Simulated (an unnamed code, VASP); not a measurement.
# Cross-check of EuS between VASP and the unnamed code

Aim: how closely do two programs agree when they are given the same cell, functional and k mesh? The cell is taken from a series of VASP runs on this material, whose earlier steps may have relaxed, scaled or displaced it; both programs get it as it stands.

Method: plane waves, with VASP 6.6.1 beside it; relaxation of cell and atoms at LDA, in the unnamed code.

### Step 1. The structure

The structure is cubic, space group Fm-3m (No. 225). Conventional cell: a = 5.657 Å, b = 5.657 Å, c = 5.657 Å, α = 90.00°, β = 90.00°, γ = 90.00°. Eu has 6 S at 2.83 Å nearest. S has 6 Eu at 2.83 Å nearest. Farther neighbours and most contacts between anions are not listed.

Coordinates:

```cif
data_structure
_symmetry_space_group_name_H-M 'P 1'
_symmetry_Int_Tables_number 1
_cell_length_a 4.0001
_cell_length_b 4.0001
_cell_length_c 4.0001
_cell_angle_alpha 60.000
_cell_angle_beta 60.000
_cell_angle_gamma 60.000
_cell_volume 45.26
loop_
_atom_site_label
_atom_site_type_symbol
_atom_site_fract_x
_atom_site_fract_y
_atom_site_fract_z
_atom_site_occupancy
Eu1 Eu 0.00000 0.00000 0.00000 1
S2 S 0.50000 0.50000 0.50000 1
```

### Step 2. The unnamed code: relaxation of cell and atoms, LDA

The unnamed code runs on its default PAW (the set named soft_2) files.

The relaxed volume is the usual yardstick between codes: its relative difference is about their pressure difference at one cell divided by the bulk modulus.

Input file input.yaml:

```yaml
crystal:
  lattice:
    - [0.0, 2.8284891901, 2.8284891901]
    - [2.8284891901, 0.0, 2.8284891901]
    - [2.8284891901, 2.8284891901, 0.0]
  atoms:
    - { symbol: Eu, position: [0.0, 0.0, 0.0], spin: 7.0 }
    - { symbol: S, position: [0.5, 0.5, 0.5] }
hamiltonian:
  xc: lda
  pseudopotentials: { kind: paw }
magnetization:
  spin_polarized: true
kpoints:
  mp_grid: { grid: [6, 6, 6] }
scf:
  occupations: { method: gaussian, width: 0.03 }
relax:
  f_tol: 0.01
  max_steps: 60
  cell: { stress_tol: 0.05 }
output:
  forces: true
  stress: true
```

Launch:

```console
$ dft run input.yaml --threads 4 --pin off --max-ram 9216MiB --backend cpu --events-out ev --progress --plain --runs-dir out
```

Numbers of over 12 decimals in the logs are rounded to 6 here.

The program printed:

```text
Engine: dft, aarch64-unknown-linux-gnu
Pseudopotentials: kind: paw
Pseudopotential: Eu, paw, valence charge 17, recommended cutoff 420 eV (normal), Eu.paw
Pseudopotential: S, paw, valence charge 6, recommended cutoff 420 eV (normal), S.paw
Functional definition: SPW92
  exchange = slater_x
  correlation = pw_c
Crystal: 2 atoms, lattice volume = 45.258 Å³
Basis set: ecut = 420 eV, 893 PW (Γ)
Bands: 19, of which v1, the nominal top of the filled ones, is band 12 counted from 1 (11 counted from 0)
Symmetry: 48 space group operations
Space group: Fm-3m (ITA 225), of the structure as read, at distance tolerance 3.6e-5 Å
Magnetic group: BNS 225.116 (UNI 1618), of the structure as read, at distance tolerance 3.6e-5 Å
k-points: 16 of 216
Non-local potential: Eu, projectors of the file, l = 0: 3, l = 1: 2, l = 2: 2, l = 3: 3
Non-local potential: S, projectors of the file, l = 0: 2, l = 1: 2, l = 2: 2
PAW form: soft (Blöchl's): semilocal exchange-correlation on the pseudo side does not see the compensation charge
PAW frozen core: Eu, regenerated for the run's functional, and the local potential with it (the file was generated under x = pbe(κ = 0.804, μ = 0.219515), c = pbe(β = 0.066725))
PAW frozen core: S, regenerated for the run's functional, and the local potential with it (the file was generated under x = pbe(κ = 0.804, μ = 0.219515), c = pbe(β = 0.066725))
PAW one-centre angular grid: Eu, 590 points (default); XC on 64 Gauss nodes
PAW one-centre angular grid: S, 110 points (default); XC on 64 Gauss nodes
Initial density: superposition of atomic densities (chi_scale 0.1, normalization cell)
Starting moments: Σ|m| = 7 μB on 1 of 2 sites
Initial wavefunctions: pseudopotential atomic-orbital guess
Functional: x = slater, c = lda
iter 1 solved again at ethr=2.65e-3 eV; its pass at ethr=3.10e-3 eV (dr2=6.10e-1 eV) is discarded
SCF iter   1: F=—  HF=-9439.355598 eV  |F-HF|=—  |Δ(HF+E_count)|=         —  Δρ=3.37e-2 (↑3.37e-2 ↓2.35e-2)  dr2=6.10e-1  dr2_m=2.55e-1  M=6.694 μB ∫|m|=6.789 μB  β_m=0.30  ethr=2.65e-3  ⟨swp⟩=1.0  Hψ=3829  notcnv=0
Mixer restart at iter 1: flushing history
preconditioner: auto → none  [insulator: Δε(μ)=0.083 eV  Ē_g=12.027 eV  σ=0.030 eV  W_gap=0.77  n_scr=14 (ndim 8)  ℏωp=25.3 eV  f_vac=0.000  D(μ)=2.92/eV (n_scr^D=26)  ε∞_Penn≈5.4]
SCF iter   2: F=—  HF=-9439.374953 eV  |F-HF|=—  |Δ(HF+E_count)|=   1.94e-2  Δρ=2.00e-2 (↑2.00e-2 ↓1.52e-2)  dr2=1.04e-1  dr2_m=1.11e-1  M=6.694 μB ∫|m|=6.797 μB  β_m=0.43  ethr=2.65e-3  ⟨swp⟩=2.3  Hψ=1075  notcnv=0
SCF iter   3: F=—  HF=-9439.570801 eV  |F-HF|=—  |Δ(HF+E_count)|=   1.96e-1  Δρ=1.08e-2 (↑1.08e-2 ↓6.25e-3)  dr2=1.83e-2  dr2_m=2.70e-2  M=6.720 μB ∫|m|=6.831 μB  β_m=0.70  ethr=4.54e-4  ⟨swp⟩=2.8  Hψ=1341  notcnv=0  defer=5
SCF iter   4: F=—  HF=-9439.760983 eV  |F-HF|=—  |Δ(HF+E_count)|=         —  Δρ=2.65e-3 (↑2.65e-3 ↓2.23e-3)  dr2=3.85e-3  dr2_m=1.27e-3  M=6.821 μB ∫|m|=6.921 μB  β_m=0.70  ethr=7.96e-5  ⟨swp⟩=3.8  Hψ=1681  notcnv=0  defer=10
Mixer restart at iter 4: flushing history
SCF iter   5: F=—  HF=-9439.772413 eV  |F-HF|=—  |Δ(HF+E_count)|=   1.14e-2  Δρ=6.03e-3 (↑6.03e-3 ↓1.19e-3)  dr2=1.52e-2  dr2_m=4.07e-3  M=6.883 μB ∫|m|=6.981 μB  β_m=0.72  ethr=1.68e-5  ⟨swp⟩=2.8  Hψ=1346  notcnv=0  defer=12  recentre
SCF iter   6: F=—  HF=-9439.785229 eV  |F-HF|=—  |Δ(HF+E_count)|=   1.28e-2  Δρ=2.17e-3 (↑2.17e-3 ↓1.11e-3)  dr2=7.28e-4  dr2_m=8.60e-4  M=6.888 μB ∫|m|=6.984 μB  β_m=0.90  ethr=1.68e-5  ⟨swp⟩=3.0  Hψ=1400  notcnv=0  defer=12
SCF iter   7: F=—  HF=-9439.805382 eV  |F-HF|=—  |Δ(HF+E_count)|=   2.02e-2  Δρ=2.17e-3 (↑2.17e-3 ↓7.31e-4)  dr2=2.32e-3  dr2_m=4.46e-4  M=6.917 μB ∫|m|=7.020 μB  β_m=0.70  ethr=3.16e-6  ⟨swp⟩=3.0  Hψ=1530  notcnv=0  defer=13
SCF iter   8: F=—  HF=-9439.806499 eV  |F-HF|=—  |Δ(HF+E_count)|=   1.12e-3  Δρ=5.93e-4 (↑5.93e-4 ↓5.15e-4)  dr2=5.34e-5  dr2_m=1.15e-4  M=6.917 μB ∫|m|=7.022 μB  β_m=0.85  ethr=3.16e-6  ⟨swp⟩=2.3  Hψ=1280  notcnv=0  defer=13
SCF iter   9: F=—  HF=-9439.806636 eV  |F-HF|=—  |Δ(HF+E_count)|=   1.37e-4  Δρ=4.35e-4 (↑4.35e-4 ↓6.91e-5)  dr2=6.12e-5  dr2_m=2.35e-5  M=6.917 μB ∫|m|=7.019 μB  β_m=0.85  ethr=2.32e-7  ⟨swp⟩=2.5  Hψ=1177  notcnv=0  defer=13
SCF iter  10: F=—  HF=-9439.806726 eV  |F-HF|=—  |Δ(HF+E_count)|=   9.04e-5  Δρ=1.97e-4 (↑1.97e-4 ↓3.52e-5)  dr2=1.25e-5  dr2_m=4.66e-6  M=6.917 μB ∫|m|=7.019 μB  β_m=0.92  ethr=2.32e-7  ⟨swp⟩=2.0  Hψ=1094  notcnv=0  defer=13
SCF iter  11: F=—  HF=-9439.806750 eV  |F-HF|=—  |Δ(HF+E_count)|=   2.36e-5  Δρ=4.41e-5 (↑4.41e-5 ↓8.40e-6)  dr2=6.62e-7  dr2_m=2.35e-7  M=6.917 μB ∫|m|=7.019 μB  β_m=0.89  ethr=5.45e-8  ⟨swp⟩=2.2  Hψ=993  notcnv=0  defer=13
SCF iter  12: F=—  HF=-9439.806751 eV  |F-HF|=—  |Δ(HF+E_count)|=   1.31e-6  Δρ=7.42e-6 (↑7.42e-6 ↓1.33e-6)  dr2=1.80e-8  dr2_m=6.54e-9  M=6.917 μB ∫|m|=7.019 μB  β_m=0.95  ethr=2.88e-9  ⟨swp⟩=2.0  Hψ=977  notcnv=0  defer=13
SCF iter  13: F=-9439.806751 eV  HF=-9439.806751 eV  |F-HF|=8.19e-11  |Δ(HF+E_count)|=   3.73e-8  Δρ=4.93e-7 (↑4.93e-7 ↓1.31e-7)  dr2=1.08e-10  dr2_m=2.57e-11  M=6.917 μB ∫|m|=7.019 μB  ethr=7.83e-11  ⟨swp⟩=2.3  Hψ=2030  notcnv=0
SCF 1 converged in 13 iterations: F = -9439.806751 eV  dr2 = 1.08e-10
  greatest PAW one-centre occupation: 1.000 electrons in one spin orbital (limit 2), on the Eu atom at site 0 (counted from 0), in its partial waves of l = 0
relax step   1: F+E_penalty+E_count = -9439.80675120 eV  Δ(F+E_penalty+E_count) = +0.000e0 eV  max|allowed force component| = 2.203e-30 eV/Å  Δτ_max = 0.0000 Å  P = +0.060 GPa  Ω = 45.258 Å³  (13 SCF iters, dr2 threshold 1.00e-7 eV, accepted)
[...]
relax step   2: F+E_penalty+E_count = -9439.80672539 eV  Δ(F+E_penalty+E_count) = +2.581e-5 eV  max|allowed force component| = 7.231e-30 eV/Å  Δτ_max = 0.0000 Å  P = -0.051 GPa  Ω = 45.329 Å³  energy of the carried Pulay correction = -2.772e-5 eV  (7 SCF iters, dr2 threshold 8.94e-9 eV, accepted)
[...]
relax step   3: F+E_penalty+E_count = -9439.80674336 eV  Δ(F+E_penalty+E_count) = -1.797e-5 eV  max|allowed force component| = 8.546e-31 eV/Å  Δτ_max = 0.0000 Å  P = -0.000 GPa  Ω = 45.296 Å³  energy of the carried Pulay correction = -1.496e-5 eV  (6 SCF iters, dr2 threshold 6.50e-9 eV, accepted)
[...]
relax step   4: F+E_penalty+E_count = -9439.80674336 eV  Δ(F+E_penalty+E_count) = -1.091e-11 eV  max|allowed force component| = 6.574e-31 eV/Å  Δτ_max = 0.0000 Å  P = +0.000 GPa  Ω = 45.296 Å³  stress off target by 4.97e-5 GPa  SCF on the basis re-selected at this cell (its energy is not comparable with the rows above)  (7 SCF iters)
basis re-selected at this cell: Δ(F+E_penalty+E_count) = -1.091e-11 eV, ΔP = +0.000 GPa vs the last step (what re-selecting the basis moved, of the pressure what is left beyond the Pulay correction that the steps carried, after the strain that the cell walked since its last selection, with what the two solves' SCF thresholds leave and, on support functions, any second-order correction that the steps lacked; it is no  [...]
SCF converged after 7 iterations
Magnetization: 6.9167 μB (14.9583 up, 8.0417 down)
Absolute magnetization: 7.0191 μB (∫|ρ↑−ρ↓|, with the PAW one-centre terms)
Spin contamination: 0.0110 ħ² per cell (⟨S²⟩ above its minimum at these occupations)
Per-site moments (μB) at R_I (Å): [(6.633133, 1.167080), (-0.040509, 1.167080)]
Free energy (F): -9439.806743 eV
Harris-Foulkes:  -9439.806743 eV  (|F-HF|=7.28e-12)
Internal energy: -9439.805737 eV  (E = F + TS)
E sigma→0 (E₀):  -9439.806240 eV
Entropy (-TS):   -0.001007 eV (-0.503 meV/atom)
Fermi energy:    11.954065 eV
--- Per-component energies (eV) ---
  E_band       = 29.770567
  E_kinetic    = 468.104942
  E_local      = -1984.737248  (includes V_loc(G=0)·N_el)
  E_nonlocal   = 499.308481
  E_hartree    = 784.771979
  E_xc         = -276.890636
  E_vxc        = -296.590800  (∫ρ·V_xc dr)
  E_paw        = -6752.855061  (= ΣΔE_a)
  E_vpaw       = -225.858691  (= ΣTr[D̂ρ^β])
  E_aug_tail   = 0.000001  (compensation charges beyond the density's cutoff)
  E_ewald      = -2178.796281
  E_core_change = 1.288086  (= ΣΔE_core)
  E_smearing   = -0.001007  (= −TS)
  E_closure    = -0.000000  (closes the sum)
  Σ components = -9439.806743   (vs F -9439.806743, Δ=0.00e0)
--- Forces (eV/Å), atoms counted from 1 ---
  atom   1  Eu     0.00000000    -0.00000000    -0.00000000
  atom   2  S      0.00000000    -0.00000000     0.00000000
  max |Σ_I F_I| component: 2.24e-30 eV/Å
--- Stress (GPa, compression-positive) ---
        0.000050      -0.000000      -0.000000
       -0.000000       0.000050      -0.000000
       -0.000000       0.000000       0.000050
  P = ⅓ Tr σ = 0.0000 GPa (0.000 kbar)
--- Relaxed structure (3 steps of the walk, 3 accepted, 1 SCFs on fresh bases) ---
  F+E_penalty+E_count = -9439.80674336 eV   max|allowed force component| = 6.574e-31 eV/Å   (the final SCF, on the basis selected at the relaxed cell)
  cell:  # Å, volume = 45.2960 Å³
    - [0, 2.829285, 2.829285]
    - [2.829285, 0, 2.829285]
    - [2.829285, 2.829285, 0]
  atoms:
    - { symbol: Eu, position: [0, 0, 0] }
    - { symbol: S, position: [0.5, 0.5, 0.5] }
```

Run time: 2.5 s. Hardware: 4 threads of Arm Neoverse V2, shared host; peak memory 0.33 GiB.

[end of part 1 of 2]

[Lines on the potential files, build, host, timing and source positions are cut from VASP's logs without a mark.]

[Logs are printed without paths, hosts, clocks, repeated set-up lines and the standing remarks that a program may print on its own settings, such as how far it seeks lower states.]

[Hosts, paths, dates, database ids (printed as entryN), source tags and the programs' standing remarks are cut or masked in the printed files.]
